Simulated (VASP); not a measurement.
# NaH, band structure: which settings are enough?

NaH, Fm-3m (no. 225), 2 atoms in the cell. R2SCAN; PAW potentials Na_pv, H (PBE set). VASP 6.6.1.

Wanted: band energies at the path's corners within 0.006 eV; smallest gap over path and mesh within 0.003 eV.

What the run is for: bands; Accuracy asked: tight; Route: KPOINTS_OPT.

Band energies at the path's corners: counted from the valence top.

POSCAR:
```
NaH
1.0
    0.0000000000      2.4400000000      2.4400000000
    2.4400000000      0.0000000000      2.4400000000
    2.4400000000      2.4400000000      0.0000000000
Na H
1 1
Direct
    0.0000000000      0.0000000000      0.0000000000
    0.5000000000      0.5000000000      0.5000000000
```

The series start from Plane-wave cutoff (eV): 300; k-point mesh: 6 × 6 × 6; k points a path segment: 12; Electronic threshold (eV): 1e-6; Precision mode (PREC): Accurate; Bands in all (NBANDS): 16; Aspherical gradient terms in the spheres (LASPH): yes. Each series keeps the choices made before it, and each single choice may use up half of a tolerance.

## Plane-wave cutoff (eV)

| Plane-wave cutoff (eV) | Band energies at the path's corners, largest deviation (eV) | Smallest gap over path and mesh (eV) | Time (s) |
|---|---|---|---|
| 210 | 0.2365 | 4.2697 | 22 |
| 260 | 0.0392 | 4.2837 | 31 |
| 300 | 0.0316 | 4.3074 | 45 |
| 340 | 0.0232 | 4.3120 | 56 |
| 420 | 0.0067 | 4.3142 | 54 |
| 520 (reference) | 0.0000 | 4.3154 | 85 |

Chosen: 520; the next looser run is off by more than half of the tolerance, so convergence isn't shown beyond this value.

## k-point mesh

| k-point mesh | Band energies at the path's corners, largest deviation (eV) | Smallest gap over path and mesh (eV) | Time (s) |
|---|---|---|---|
| 3 × 3 × 3 | 0.0102 | 4.3201 | 76 |
| 4 × 4 × 4 | 0.0007 | 4.3158 | 89 |
| 5 × 5 × 5 | 0.0004 | 4.3152 | 92 |
| 6 × 6 × 6 | 0.0001 | 4.3154 | 85 |
| 8 × 8 × 8 | 0.0001 | 4.3154 | 132 |
| 10 × 10 × 10 (reference) | 0.0000 | 4.3154 | 155 |

Chosen: 4 × 4 × 4, the loosest value from which every tighter one stays within half of the tolerance.

## Electronic threshold (eV)

| Electronic threshold (eV) | Band energies at the path's corners, largest deviation (eV) | Smallest gap over path and mesh (eV) | Time (s) |
|---|---|---|---|
| 0.001 | 0.0046 | 4.3171 | 30 |
| 0.0001 | 0.0011 | 4.3157 | 39 |
| 1e-5 | 0.0007 | 4.3154 | 43 |
| 1e-6 | 0.0000 | 4.3158 | 49 |
| 1e-7 (reference) | 0.0000 | 4.3158 | 52 |

Chosen: 0.0001.

## Precision mode (PREC)

| Precision mode (PREC) | Band energies at the path's corners, largest deviation (eV) | Smallest gap over path and mesh (eV) | Time (s) |
|---|---|---|---|
| SingleN | 0.0158 | 4.3132 | 15 |
| Normal | 0.0023 | 4.3148 | 17 |
| Accurate (reference) | 0.0000 | 4.3157 | 39 |

Chosen: Normal.

## Bands in all (NBANDS)

| Bands in all (NBANDS) | Band energies at the path's corners, largest deviation (eV) | Smallest gap over path and mesh (eV) | Time (s) |
|---|---|---|---|
| 6 | 0.0028 | 4.3147 | 7.6 |
| 7 | 0.0029 | 4.3145 | 8.4 |
| 8 | 0.0019 | 4.3146 | 9.0 |
| 10 | 0.0012 | 4.3148 | 11 |
| 16 | 0.0022 | 4.3148 | 17 |
| 26 (reference) | 0.0000 | 4.3144 | 23 |

Chosen: 6.

## Aspherical gradient terms in the spheres (LASPH)

| Aspherical gradient terms in the spheres (LASPH) | Band energies at the path's corners, largest deviation (eV) | Smallest gap over path and mesh (eV) | Time (s) |
|---|---|---|---|
| yes | 0.0000 | 4.3147 | 7.6 |
| no | 0.0000 | 4.3147 | 6.5 |

Chosen: yes; no other choice that stays within half of the tolerance saves 30 % of the time.

Also changed on the way: k points a path segment: 5.

## All choices together

| Input | Band energies at the path's corners, largest deviation (eV) | Smallest gap over path and mesh (eV) | Time (s) |
|---|---|---|---|
| the program's defaults (naive) | 0.0417 | 4.2844 | 12 |
| chosen settings | 0.0031 | 4.3147 | 7.6 |
| reference settings throughout | 0.0000 | 4.3154 | 443 |

The chosen settings stay within the tolerance of the reference run, but the reference itself isn't shown to be converged in: Plane-wave cutoff (eV).

## The input

INCAR:
```
  METAGGA = R2SCAN
  ISMEAR = 0
  SIGMA = 0.03
  LWAVE = False
  LCHARG = False
  NBANDS = 6
  PREC = Normal
  LASPH = True
  LREAL = False
  ALGO = Normal
  EDIFF = 1E-4
  NELM = 120
  GGA_COMPAT = False
  ENCUT = 520
  EFERMI = MIDGAP
  LMIXTAU = True
```

KPOINTS:
```
Automatic mesh
0
Gamma
  4 4 4
  0 0 0
```

KPOINTS_OPT:
```
path GXWKGLUWLK,UX
5
line-mode
reciprocal
 0.0000000000  0.0000000000  0.0000000000  G
 0.5000000000  0.0000000000  0.5000000000  X

 0.5000000000  0.0000000000  0.5000000000  X
 0.5000000000  0.2500000000  0.7500000000  W

 0.5000000000  0.2500000000  0.7500000000  W
 0.3750000000  0.3750000000  0.7500000000  K

 0.3750000000  0.3750000000  0.7500000000  K
 0.0000000000  0.0000000000  0.0000000000  G

 0.0000000000  0.0000000000  0.0000000000  G
 0.5000000000  0.5000000000  0.5000000000  L

 0.5000000000  0.5000000000  0.5000000000  L
 0.6250000000  0.2500000000  0.6250000000  U

 0.6250000000  0.2500000000  0.6250000000  U
 0.5000000000  0.2500000000  0.7500000000  W

 0.5000000000  0.2500000000  0.7500000000  W
 0.5000000000  0.5000000000  0.5000000000  L

 0.5000000000  0.5000000000  0.5000000000  L
 0.3750000000  0.3750000000  0.7500000000  K

 0.6250000000  0.2500000000  0.6250000000  U
 0.5000000000  0.0000000000  0.5000000000  X
```

Commands:
```
cat potpaw_PBE.64/Na_pv/POTCAR potpaw_PBE.64/H/POTCAR > POTCAR
mpirun -np 1 vasp_std > vasp.out
```

Limits: r2SCAN gaps are mostly well below measured ones.

The chosen input took VASP 6.6.1 7.6 s on 1 core (AMD EPYC 9R45 (Zen 5)), a shared host.

## An input that fails: fixed density asked without a density file (and a path of k points in place of the mesh)

VASP's message: ERROR: charge density could not be read from file CHGCAR for ICHARG>10.

Changes against the starting input:
```
- NELM = 120
+ NELM = 95
+ ICHARG = 11
```
